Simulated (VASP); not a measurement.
# TaO3 (Pm-3m) in VASP: a series of runs, part 2 of 2

VASP 6.6.1.

**3. Single point, r2SCAN**

File POSCAR:

```
TaO3
1.0
    3.9603440000      0.0000000000      0.0000000000
    0.0000000000      3.9603440000      0.0000000000
    0.0000000000      0.0000000000      3.9603440000
Ta O
1 3
Direct
    0.5000000000      0.5000000000      0.5000000000
    0.0000000000      0.5000000000      0.5000000000
    0.5000000000      0.5000000000      0.0000000000
    0.5000000000      0.0000000000      0.5000000000
```

File INCAR.step1:

```
PREC = Accurate
ENCUT = 520
ISMEAR = 1
SIGMA = 0.1
LREAL = False
LASPH = True
NELM = 80
NBANDS = 22
GGA = PE
ALGO = Normal
EDIFF = 1E-4
LWAVE = True
LCHARG = False
```

File INCAR.step2:

```
PREC = Accurate
ENCUT = 520
EDIFF = 1E-7
ISMEAR = 1
SIGMA = 0.1
LREAL = False
LASPH = True
NELM = 80
ALGO = Normal
ISIF = 2
LWAVE = False
LCHARG = False
METAGGA = R2SCAN
LMIXTAU = True
NBANDS = 22
ISTART = 1
```

File KPOINTS:

```
Automatic mesh
0
Gamma
  5 5 5
```

Potentials or basis: VASP PAW PBE potentials, release 64 (Ta_pv, O).

Launch:

```bash
$ cat potpaw_PBE.64/Ta_pv/POTCAR potpaw_PBE.64/O/POTCAR > POTCAR
$ cp INCAR.step1 INCAR
$ mpirun -np 1 vasp_std > vasp.out
$ cp INCAR.step2 INCAR
$ mpirun -np 1 vasp_std > vasp.out
```

OUTCAR:

```text
PREC = Accurate
   ENCUT = 520
   EDIFF = 1E-7
   ISMEAR = 1
   LREAL = False
   LASPH = True
   NELM = 80
   ISIF = 2
   METAGGA = R2SCAN
   ISTART = 1

 ion  position               nearest neighbor table
   1  0.500  0.500  0.500-   2 1.98   3 1.98   4 1.98   3 1.98   4 1.98   2 1.98
   2  0.000  0.500  0.500-   1 1.98   1 1.98
   3  0.500  0.500  0.000-   1 1.98   1 1.98
   4  0.500  0.000  0.500-   1 1.98   1 1.98

  LATTYP: Found a simple cubic cell.
 ALAT       =     3.9603440000

  Lattice vectors:

 A1 = (   3.9603440000,   0.0000000000,   0.0000000000)
 A2 = (   0.0000000000,   3.9603440000,   0.0000000000)
 A3 = (   0.0000000000,   0.0000000000,   3.9603440000)

Analysis of symmetry for initial positions (statically):
=====================================================================
 Subroutine PRICEL returns:
 Original cell was already a primitive cell.

 Routine SETGRP: Setting up the symmetry group for a
 simple cubic supercell.

 Subroutine GETGRP returns: Found 48 space group operations
 (whereof 48 operations were pure point group operations)
 out of a pool of 48 trial point group operations.

The static configuration has the point symmetry O_h .

Analysis of symmetry for dynamics (positions and initial velocities):
=====================================================================
 Subroutine PRICEL returns:
 Original cell was already a primitive cell.

 Routine SETGRP: Setting up the symmetry group for a
 simple cubic supercell.

 Subroutine GETGRP returns: Found 48 space group operations
 (whereof 48 operations were pure point group operations)
 out of a pool of 48 trial point group operations.

The dynamic configuration has the point symmetry O_h .

 Subroutine INISYM returns: Found 48 space group operations
 (whereof 48 operations are pure point group operations),
 and found     1 'primitive' translations

----------------------------------------------------------------------------------------

                                     Primitive cell

  volume of cell :      62.1153

  direct lattice vectors                    reciprocal lattice vectors
     3.960344000  0.000000000  0.000000000     0.252503318  0.000000000  0.000000000
     0.000000000  3.960344000  0.000000000     0.000000000  0.252503318  0.000000000
     0.000000000  0.000000000  3.960344000     0.000000000  0.000000000  0.252503318

  length of vectors
     3.960344000  3.960344000  3.960344000     0.252503318  0.252503318  0.252503318

  position of ions in fractional coordinates (direct lattice)
     0.500000000  0.500000000  0.500000000
     0.000000000  0.500000000  0.500000000
     0.500000000  0.500000000  0.000000000
     0.500000000  0.000000000  0.500000000

  ion indices of the primitive-cell ions
   primitive index   ion index
                 1           1
                 2           2
                 3           3
                 4           4

----------------------------------------------------------------------------------------

 KPOINTS: Automatic mesh

Automatic generation of k-mesh.
 Grid dimensions read from file:
 generate k-points for:    5    5    5

 Generating k-lattice:

  Cartesian coordinates                     Fractional coordinates (reciprocal lattice)
     0.050500664  0.000000000  0.000000000     0.200000000  0.000000000  0.000000000
     0.000000000  0.050500664  0.000000000     0.000000000  0.200000000  0.000000000
     0.000000000  0.000000000  0.050500664     0.000000000  0.000000000  0.200000000

  Length of vectors
     0.050500664  0.050500664  0.050500664

  Shift w.r.t. Gamma in fractional coordinates (k-lattice)
     0.000000000  0.000000000  0.000000000

 Subroutine IBZKPT returns following result:
 ===========================================

 Found     10 irreducible k-points:

 Following reciprocal coordinates:
            Coordinates               Weight
  0.000000  0.000000  0.000000      1.000000
  0.200000  0.000000  0.000000      6.000000
  0.400000  0.000000  0.000000      6.000000
  0.200000  0.200000  0.000000     12.000000
  0.400000  0.200000  0.000000     24.000000
  0.400000  0.400000  0.000000     12.000000
  0.200000  0.200000  0.200000      8.000000
  0.400000  0.200000  0.200000     24.000000
  0.400000  0.400000  0.200000     24.000000
  0.400000  0.400000  0.400000      8.000000
   k-points           NKPTS =     10   k-points in BZ     NKDIM =     10   number of bands    NBANDS=     22
   number of dos      NEDOS =    301   number of ions     NIONS =      4
   total plane-waves  NPLWV =  27000
   dimension x,y,z NGX =    30 NGY =   30 NGZ =   30
   dimension x,y,z NGXF=    60 NGYF=   60 NGZF=   60
   ions per type =               1   3
   NGX,Y,Z   is equivalent  to a cutoff of  12.59, 12.59, 12.59 a.u.
   NGXF,Y,Z  is equivalent  to a cutoff of  25.19, 25.19, 25.19 a.u.
 SYSTEM =  unknown system
   PREC   = accura    normal or accurate (medium, high low for compatibility)
   ISTART =      1    job   : 0-new  1-cont  2-samecut
   ICHARG =      0    charge: 1-file 2-atom 10-const
   ISPIN  =      1    spin polarized calculation?
   LNONCOLLINEAR =      F non collinear calculations
   LSORBIT =      F    spin-orbit coupling
   LASPH  =      T    aspherical Exc in radial PAW
   ENCUT  =  520.0 eV  38.22 Ry    6.18 a.u.   7.36  7.36  7.36*2*pi/ulx,y,z
   NELM   =     80;   NELMIN=  2; NELMDL=  0     # of ELM steps
   EDIFF  = 0.1E-06   stopping-criterion for ELM
   LREAL  =      F    real-space projection
   EDIFFG = 0.1E-05   stopping-criterion for IOM
   NSW    =      0    number of steps for IOM
   IBRION =     -1    ionic relax: 0-MD 1-quasi-New 2-CG
   NFREE  =      0    steps in history (QN), initial steepest desc. (CG)
   ISIF   =      2    stress and relaxation
   ISYM   =      2    0-nonsym 1-usesym 2-fastsym
   POTIM  = 0.5000    time-step for ionic-motion
   TEBEG  =    0.0;   TEEND  =   0.0 temperature during run
   PSTRESS=    0.0 pullay stress
   NELECT =      29.0000    total number of electrons
   NUPDOWN=      -1.0000    fix difference up-down
   EMIN   =  10.00;   EMAX   =-10.00  energy-range for DOS
   EFERMI =   0.00;   METHOD = LEGACY
   ISMEAR =     1;   SIGMA  =   0.10  broadening in eV -4-tet -1-fermi 0-gaus
   EFERMI_NEDOS =   21; number of points for ismear=-14 and -15
   IALGO  =     38    algorithm
   IMIX   =      4    mixing-type and parameters
     AMIX     =   0.40;   BMIX     =  1.00
     AMIX_MAG =   1.60;   BMIX_MAG =  1.00
  volume/ion in A,a.u.               =      15.53       104.79
  Fermi-wavevector in a.u.,A,eV,Ry     =   1.270012  2.399975 21.945261  1.612931
  Thomas-Fermi vector in A             =   2.403023
   LORBIT       =      0    0 simple, 1 ext, 2 COOP (PROOUT), +10 PAW based schemes
   METAGGA = R2SCAN    functional components
   LHFCALC =     F    Hartree Fock is set to
   AEXX    =    0.0000 exact exchange contribution
   IVDW    =     0    specifies the selected vdW correction
   LEPSILON=     F    determine dielectric tensor
   LRPA    =     F    only Hartree local field effects (RPA)
 non-spin polarized calculation
 Methfessel and Paxton  Order N= 1 SIGMA  =   0.10
  energy-cutoff  :      520.00
  volume of cell :       62.12
 maximum number of plane-waves:      1743
 NGX is ok and might be reduce to    30
   NGX = 15   NGY = 15   NGZ = 15

 number of electron      28.9999984 magnetization

 Free energy of the ion-electron system (eV)
  ---------------------------------------------------
  ext. energy  EPLUGINS =         0.00000000
  ---------------------------------------------------
  free energy    TOTEN  =       -76.03508741 eV

  energy without entropy =      -76.03606184  energy(sigma->0) =      -76.03541222

 E-fermi :  -1.5167     XC(G=0):  -9.7232

 val. band max:       -1.5634438249   @ k =   0.4000   0.2000   0.2000
 cond. band min:      -1.1676021317   @ k =   0.4000   0.4000   0.4000
 fundamental gap:      0.3958416932
 Fermi energy:        -1.5166856276

 k-point     1 :       0.0000    0.0000    0.0000
  band No.  band energies     occupation
      1     -36.2125      2.00000
      2     -36.2125      2.00000
      3     -36.2125      2.00000
      4     -19.7198      2.00000
      5     -19.0715      2.00000
      6     -19.0715      2.00000
[... 224 lines left out ...]
      6     -18.1421      2.00000
[... 14 lines left out ...]
     21      11.8100      0.00000
     22      11.8100      0.00000

------------------------ aborting loop because EDIFF is reached ----------------------------------------

  FORCE on cell =-STRESS in cart. coord.  units (eV):
  Direction    XX          YY          ZZ          XY          YZ          ZX
  --------------------------------------------------------------------------------------
  -------------------------------------------------------------------------------------
  Total       -1.9349008     -1.9349008     -1.9349008     -0.0000000      0.0000000     -0.0000000
  in kB      -49.9080440    -49.9080440    -49.9080440     -0.0000000      0.0000000     -0.0000000
  external PRESSURE =     -49.9080440 kB  Pullay stress =       0.0000000 kB

 VOLUME and BASIS-vectors are now :
 -----------------------------------------------------------------------------
  energy-cutoff  :      520.00
  volume of cell :       62.12
      direct lattice vectors                 reciprocal lattice vectors
     3.960344000  0.000000000  0.000000000     0.252503318  0.000000000  0.000000000
     0.000000000  3.960344000  0.000000000     0.000000000  0.252503318  0.000000000
     0.000000000  0.000000000  3.960344000     0.000000000  0.000000000  0.252503318

 POSITION                                       TOTAL-FORCE (eV/Angst)
 -----------------------------------------------------------------------------------
      1.98017      1.98017      1.98017         0.000000      0.000000      0.000000
      0.00000      1.98017      1.98017         0.000000      0.000000      0.000000
      1.98017      1.98017      0.00000         0.000000      0.000000      0.000000
      1.98017      0.00000      1.98017         0.000000      0.000000      0.000000
 -----------------------------------------------------------------------------------
    total drift:                                0.000000      0.000000     -0.000000

  FREE ENERGIE OF THE ION-ELECTRON SYSTEM (eV)
  ---------------------------------------------------
  free  energy   TOTEN  =       -76.0350874072 eV

  energy  without entropy=      -76.0360618384  energy(sigma->0) =      -76.03541222
```

Wall time 2.4 min (1 thread of Intel Xeon 8259CL, shared host); peak memory 0.17 GiB.

What came out:

```yaml
Free_energy: -76.0351 eV
Pressure: -5.0 GPa
Band_gap_on_the_k_mesh: zero (an odd number of electrons rules out a gap without spin polarisation)
```

Caveat: the cell stands under tension; the PAW data sets were made with another functional, which shifts forces and pressure a little; spin-orbit coupling is left out, which moves the levels of the heavy elements; an odd number of electrons without spin polarisation forces a metal; a magnetic or distorted state may lie lower.
